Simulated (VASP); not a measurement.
# TaO2 (P4_2/mnm) in VASP: single point with r2SCAN

Aim: the single point of TaO2 with r2SCAN.

All numbers are computed with VASP 6.6.1; they aren't measurements. Logs are shortened: lines on timing, memory, paths and dates and some standing lists are left out, and cuts for length are marked.

## (1) The cell of the first run

The structure is tetragonal, space group P4_2/mnm (No. 136). The conventional cell has a = 4.819 Å, b = 4.819 Å, c = 2.846 Å, α = 90.00°, β = 90.00°, γ = 90.00°. Ta (site symmetry mmm) has 6 O at 1.94 to 2.05 Å within 2.6 Å. Within 2.6 Å of O (site symmetry m2m) lie 3 Ta at 1.94 to 2.05 Å.

## (2) Single point, r2SCAN (strain -0.030 along x and y, +0.000 along z)

File POSCAR:

```
TaO2
1.0
    4.8193973421      0.0000000000      0.0000000000
    0.0000000000      4.8193973421      0.0000000000
    0.0000000000      0.0000000000      2.8457178650
Ta O
2 4
Direct
    0.0000000000      0.0000000000      0.5000000000
    0.5000000000      0.5000000000      0.0000000000
    0.7155708198      0.2844291802      0.5000000000
    0.2844291802      0.7155708198      0.5000000000
    0.2155708198      0.2155708198      0.0000000000
    0.7844291802      0.7844291802      0.0000000000
```

File INCAR.step1:

```
  ALGO = Normal
  EDIFF = 1E-4
  ENCUT = 520
  GGA = PE
  ISMEAR = 0
  LASPH = T
  LCHARG = F
  LREAL = F
  LWAVE = T
  NBANDS = 32
  NELM = 80
  PREC = Accurate
  SIGMA = 0.15
```

File INCAR.step2:

```
  ALGO = Normal
  EDIFF = 1E-7
  ENCUT = 520
  ISIF = 2
  ISMEAR = 0
  ISTART = 1
  LASPH = T
  LCHARG = F
  LMIXTAU = T
  LREAL = F
  LWAVE = F
  METAGGA = R2SCAN
  NBANDS = 32
  NELM = 80
  PREC = Accurate
  SIGMA = 0.15
```

File KPOINTS:

```
k-points
0
Gamma
  10 10 16
```

Potentials or basis: VASP PAW PBE potentials, release 64 (Ta_pv, O).

The run is started by

```console
> cat potpaw_PBE.64/Ta_pv/POTCAR potpaw_PBE.64/O/POTCAR > POTCAR
> cp INCAR.step1 INCAR
> mpirun -np 1 vasp_std > vasp.out
> cp INCAR.step2 INCAR
> mpirun -np 1 vasp_std > vasp.out
```

OUTCAR:

```text
EDIFF = 1E-7
   ENCUT = 520
   ISIF = 2
   ISMEAR = 0
   ISTART = 1
   LASPH = T
   LREAL = F
   METAGGA = R2SCAN
   NELM = 80
   PREC = Accurate

 ion  position               nearest neighbor table
   1  0.000  0.000  0.500-   3 1.94   4 1.94   5 2.05   6 2.05   5 2.05   6 2.05
   2  0.500  0.500  0.000-   5 1.94   6 1.94   3 2.05   4 2.05   3 2.05   4 2.05
   3  0.716  0.284  0.500-   1 1.94   2 2.05   2 2.05
   4  0.284  0.716  0.500-   1 1.94   2 2.05   2 2.05
   5  0.216  0.216  0.000-   2 1.94   1 2.05   1 2.05
   6  0.784  0.784  0.000-   2 1.94   1 2.05   1 2.05

  LATTYP: Found a simple tetragonal cell.
 ALAT       =     4.8193973421
 C/A-ratio  =     0.5904717256

  Lattice vectors:

 A1 = (   4.8193973421,   0.0000000000,   0.0000000000)
 A2 = (   0.0000000000,   4.8193973421,   0.0000000000)
 A3 = (   0.0000000000,   0.0000000000,   2.8457178650)

Analysis of symmetry for initial positions (statically):
=====================================================================
 Subroutine PRICEL returns:
 Original cell was already a primitive cell.

 Routine SETGRP: Setting up the symmetry group for a
 simple tetragonal supercell.

 Subroutine GETGRP returns: Found 16 space group operations
 (whereof  8 operations were pure point group operations)
 out of a pool of 16 trial point group operations.

The static configuration has the point symmetry D_2h.
 The point group associated with its full space group is D_4h.

Analysis of symmetry for dynamics (positions and initial velocities):
=====================================================================
 Subroutine PRICEL returns:
 Original cell was already a primitive cell.

 Routine SETGRP: Setting up the symmetry group for a
 simple tetragonal supercell.

 Subroutine GETGRP returns: Found 16 space group operations
 (whereof  8 operations were pure point group operations)
 out of a pool of 16 trial point group operations.

The dynamic configuration has the point symmetry D_2h.
 The point group associated with its full space group is D_4h.

 Subroutine INISYM returns: Found 16 space group operations
 (whereof  8 operations are pure point group operations),
 and found     1 'primitive' translations

----------------------------------------------------------------------------------------

                                     Primitive cell

  volume of cell :      66.0963

  direct lattice vectors                    reciprocal lattice vectors
     4.819397342  0.000000000  0.000000000     0.207494823  0.000000000  0.000000000
     0.000000000  4.819397342  0.000000000     0.000000000  0.207494823  0.000000000
     0.000000000  0.000000000  2.845717865     0.000000000  0.000000000  0.351405180

  length of vectors
     4.819397342  4.819397342  2.845717865     0.207494823  0.207494823  0.351405180

  position of ions in fractional coordinates (direct lattice)
     0.000000000  0.000000000  0.500000000
     0.500000000  0.500000000  0.000000000
     0.715570820  0.284429180  0.500000000
     0.284429180  0.715570820  0.500000000
     0.215570820  0.215570820  0.000000000
     0.784429180  0.784429180  0.000000000

  ion indices of the primitive-cell ions
   primitive index   ion index
                 1           1
                 2           2
                 3           3
                 4           4
                 5           5
                 6           6

----------------------------------------------------------------------------------------

 KPOINTS: k-points

Automatic generation of k-mesh.
 Grid dimensions read from file:
 generate k-points for:   10   10   16

 Generating k-lattice:

  Cartesian coordinates                     Fractional coordinates (reciprocal lattice)
     0.020749482  0.000000000  0.000000000     0.100000000  0.000000000  0.000000000
     0.000000000  0.020749482  0.000000000     0.000000000  0.100000000  0.000000000
     0.000000000  0.000000000  0.021962824     0.000000000  0.000000000  0.062500000

  Length of vectors
     0.020749482  0.020749482  0.021962824

  Shift w.r.t. Gamma in fractional coordinates (k-lattice)
     0.000000000  0.000000000  0.000000000

 Subroutine IBZKPT returns following result:
 ===========================================

 Found    189 irreducible k-points:

 Following reciprocal coordinates:
            Coordinates               Weight
  0.000000  0.000000  0.000000      1.000000
  0.100000  0.000000  0.000000      4.000000
  0.200000  0.000000  0.000000      4.000000
  0.300000  0.000000  0.000000      4.000000
  0.400000  0.000000  0.000000      4.000000
  0.500000  0.000000  0.000000      2.000000
[... 16 lines left out ...]
  0.100000  0.000000  0.062500      8.000000
  0.200000  0.000000  0.062500      8.000000
 [... further k-points ...]
   k-points           NKPTS =    189   k-points in BZ     NKDIM =    189   number of bands    NBANDS=     32
   number of dos      NEDOS =    301   number of ions     NIONS =      6
   total plane-waves  NPLWV =  31104
   dimension x,y,z NGX =    36 NGY =   36 NGZ =   24
   dimension x,y,z NGXF=    72 NGYF=   72 NGZF=   48
   ions per type =               2   4
   NGX,Y,Z   is equivalent  to a cutoff of  12.42, 12.42, 14.02 a.u.
   NGXF,Y,Z  is equivalent  to a cutoff of  24.84, 24.84, 28.04 a.u.
 SYSTEM =  unknown system
   PREC   = accura    normal or accurate (medium, high low for compatibility)
   ISTART =      1    job   : 0-new  1-cont  2-samecut
   ICHARG =      0    charge: 1-file 2-atom 10-const
   ISPIN  =      1    spin polarized calculation?
   LNONCOLLINEAR =      F non collinear calculations
   LSORBIT =      F    spin-orbit coupling
   LASPH  =      T    aspherical Exc in radial PAW
   ENCUT  =  520.0 eV  38.22 Ry    6.18 a.u.   8.96  8.96  5.29*2*pi/ulx,y,z
   NELM   =     80;   NELMIN=  2; NELMDL=  0     # of ELM steps
   EDIFF  = 0.1E-06   stopping-criterion for ELM
   LREAL  =      F    real-space projection
   EDIFFG = 0.1E-05   stopping-criterion for IOM
   NSW    =      0    number of steps for IOM
   IBRION =     -1    ionic relax: 0-MD 1-quasi-New 2-CG
   NFREE  =      0    steps in history (QN), initial steepest desc. (CG)
   ISIF   =      2    stress and relaxation
   ISYM   =      2    0-nonsym 1-usesym 2-fastsym
   POTIM  = 0.5000    time-step for ionic-motion
   TEBEG  =    0.0;   TEEND  =   0.0 temperature during run
   PSTRESS=    0.0 pullay stress
   NELECT =      46.0000    total number of electrons
   NUPDOWN=      -1.0000    fix difference up-down
   EMIN   =  10.00;   EMAX   =-10.00  energy-range for DOS
   EFERMI =   0.00;   METHOD = LEGACY
   ISMEAR =     0;   SIGMA  =   0.15  broadening in eV -4-tet -1-fermi 0-gaus
   EFERMI_NEDOS =   21; number of points for ismear=-14 and -15
   IALGO  =     38    algorithm
   IMIX   =      4    mixing-type and parameters
     AMIX     =   0.40;   BMIX     =  1.00
     AMIX_MAG =   1.60;   BMIX_MAG =  1.00
  volume/ion in A,a.u.               =      11.02        74.34
  Fermi-wavevector in a.u.,A,eV,Ry     =   1.450780  2.741577 28.637049  2.104764
  Thomas-Fermi vector in A             =   2.568353
   LORBIT       =      0    0 simple, 1 ext, 2 COOP (PROOUT), +10 PAW based schemes
   METAGGA = R2SCAN    functional components
   LHFCALC =     F    Hartree Fock is set to
   AEXX    =    0.0000 exact exchange contribution
   IVDW    =     0    specifies the selected vdW correction
   LEPSILON=     F    determine dielectric tensor
   LRPA    =     F    only Hartree local field effects (RPA)
 non-spin polarized calculation
 Gauss-broadening in eV      SIGMA  =   0.15
  energy-cutoff  :      520.00
  volume of cell :       66.10
 maximum number of plane-waves:      1812
 NGX is ok and might be reduce to    36
   NGX = 17   NGY = 17   NGZ = 11

 number of electron      46.0000026 magnetization

 Free energy of the ion-electron system (eV)
  ---------------------------------------------------
  ext. energy  EPLUGINS =         0.00000000
  ---------------------------------------------------
  free energy    TOTEN  =      -137.57298787 eV

  energy without entropy =     -137.54796012  energy(sigma->0) =     -137.56047400

 E-fermi :   6.5649     XC(G=0): -12.5724

 val. band max:        6.5647603396   @ k =   0.4000   0.3000   0.5000
 cond. band min:       6.5713854421   @ k =   0.2000   0.1000   0.1875
 fundamental gap:      0.0066251025
 Fermi energy:         6.5649332306

 k-point     1 :       0.0000    0.0000    0.0000
  band No.  band energies     occupation
      1     -31.5644      2.00000
      2     -31.5644      2.00000
      3     -31.1462      2.00000
      4     -31.1462      2.00000
      5     -30.7668      2.00000
      6     -30.7217      2.00000
[... 24 lines left out ...]
     31      13.3219      0.00000
     32      13.3219      0.00000

 k-point     2 :       0.1000    0.0000    0.0000
  band No.  band energies     occupation
      1     -31.5603      2.00000
      2     -31.5600      2.00000
      3     -31.1514      2.00000
      4     -31.1511      2.00000
      5     -30.7657      2.00000
      6     -30.7228      2.00000
[... 24 lines left out ...]
     31      13.2331      0.00000
     32      13.2468      0.00000

 k-point     3 :       0.2000    0.0000    0.0000
  band No.  band energies     occupation
      1     -31.5491      2.00000
      2     -31.5482      2.00000
      3     -31.1656      2.00000
      4     -31.1646      2.00000
      5     -30.7625      2.00000
      6     -30.7260      2.00000
[... 24 lines left out ...]
     31      12.9929      0.00000
     32      13.0379      0.00000

 k-point     4 :       0.3000    0.0000    0.0000
  band No.  band energies     occupation
      1     -31.5339      2.00000
      2     -31.5325      2.00000
      3     -31.1841      2.00000
      4     -31.1825      2.00000
      5     -30.7575      2.00000
      6     -30.7309      2.00000
[... 24 lines left out ...]
     31      12.6772      0.00000
     32      12.7460      0.00000

 k-point     5 :       0.4000    0.0000    0.0000
  band No.  band energies     occupation
      1     -31.5199      2.00000
      2     -31.5189      2.00000
      3     -31.1999      2.00000
      4     -31.1987      2.00000
      5     -30.7512      2.00000
      6     -30.7372      2.00000
[... 584 lines left out ...]
     31      13.2648      0.00000
     32      13.2648      0.00000

 k-point    22 :       0.0000    0.0000    0.0625
  band No.  band energies     occupation
      1     -31.5584      2.00000
      2     -31.5584      2.00000
      3     -31.1398      2.00000
      4     -31.1398      2.00000
      5     -30.8094      2.00000
      6     -30.7659      2.00000
[... 24 lines left out ...]
     31      13.2769      0.00000
     32      13.2769      0.00000

 k-point    23 :       0.1000    0.0000    0.0625
  band No.  band energies     occupation
      1     -31.5546      2.00000
      2     -31.5543      2.00000
      3     -31.1449      2.00000
      4     -31.1445      2.00000
      5     -30.8083      2.00000
      6     -30.7668      2.00000
[... 24 lines left out ...]
     31      13.1869      0.00000
     32      13.1940      0.00000

 k-point    24 :       0.2000    0.0000    0.0625
  band No.  band energies     occupation
      1     -31.5440      2.00000
      2     -31.5431      2.00000
      3     -31.1586      2.00000
      4     -31.1574      2.00000
      5     -30.8050      2.00000
      6     -30.7696      2.00000
[... 24 lines left out ...]
     31      12.9442      0.00000
     32      12.9625      0.00000

 [... further k-points ...]

------------------------ aborting loop because EDIFF is reached ----------------------------------------

  FORCE on cell =-STRESS in cart. coord.  units (eV):
  Direction    XX          YY          ZZ          XY          YZ          ZX
  --------------------------------------------------------------------------------------
  -------------------------------------------------------------------------------------
  Total       10.3432434     10.3432434      6.0437753      0.0000000      0.0000000      0.0000000
  in kB      250.7205994    250.7205994    146.5013365      0.0000000      0.0000000      0.0000000
  external PRESSURE =     215.9808451 kB  Pullay stress =       0.0000000 kB

 VOLUME and BASIS-vectors are now :
 -----------------------------------------------------------------------------
  energy-cutoff  :      520.00
  volume of cell :       66.10
      direct lattice vectors                 reciprocal lattice vectors
     4.819397342  0.000000000  0.000000000     0.207494823  0.000000000  0.000000000
     0.000000000  4.819397342  0.000000000     0.000000000  0.207494823  0.000000000
     0.000000000  0.000000000  2.845717865     0.000000000  0.000000000  0.351405180

 POSITION                                       TOTAL-FORCE (eV/Angst)
 -----------------------------------------------------------------------------------
      0.00000      0.00000      1.42286         0.000000      0.000000      0.000000
      2.40970      2.40970      0.00000         0.000000      0.000000      0.000000
      3.44862      1.37078      1.42286        -0.290409      0.290409      0.000000
      1.37078      3.44862      1.42286         0.290409     -0.290409      0.000000
      1.03892      1.03892      0.00000        -0.290409     -0.290409     -0.000000
      3.78048      3.78048      0.00000         0.290409      0.290409      0.000000
 -----------------------------------------------------------------------------------
    total drift:                                0.000000      0.000000     -0.000000

  FREE ENERGIE OF THE ION-ELECTRON SYSTEM (eV)
  ---------------------------------------------------
  free  energy   TOTEN  =      -137.5729878720 eV

  energy  without entropy=     -137.5479601228  energy(sigma->0) =     -137.56047400
```

It took 9.3 min on 1 thread of Intel Xeon 6975P-C (Granite Rapids), shared host; peak memory 0.42 GiB.

Results:

- Free energy: -137.5730 eV
- Pressure: 21.6 GPa
- Largest force: 0.411 eV/Å
- Band gap on the k mesh: zero (bands 23 and 24 overlap by 3.20 eV)

Forces in eV/Å, atoms in the order of the input:
```
Ta   0.000  0.000  0.000
Ta   0.000  0.000  0.000
O   -0.290  0.290  0.000
O    0.290 -0.290  0.000
O   -0.290 -0.290  0.000
O    0.290  0.290  0.000
```

Levels at points of the mesh, in eV from the Fermi level:
| k point | band 21 | band 22 | band 23 | band 24 | band 25 | band 26 |
| --- | --- | --- | --- | --- | --- | --- |
| (0.00, 0.00, 0.00) | -4.61 | -3.93 | -2.07 | -1.55 | 0.45 | 1.70 |
| (0.50, 0.00, 0.00) | -4.75 | -4.75 | -0.95 | -0.95 | 2.45 | 2.45 |
| (0.50, 0.50, 0.00) | -4.98 | -4.98 | -1.85 | -1.85 | 1.78 | 1.78 |
| (0.00, 0.00, 0.50) | -5.26 | -5.26 | 1.35 | 1.35 | 1.82 | 1.82 |
| (0.50, 0.00, 0.50) | -5.18 | -5.18 | -0.54 | -0.54 | 2.48 | 2.48 |
| (0.50, 0.50, 0.50) | -4.67 | -4.67 | 0.83 | 0.83 | 1.22 | 1.22 |

Caveat: the cell differs from its parent crystal (strain -0.030 along x and y, +0.000 along z); the stress differs along the axes, from 15 to 25 GPa; the PAW data sets were made with another functional, which shifts forces and pressure a little; spin-orbit coupling is left out, which moves the levels of the heavy elements.
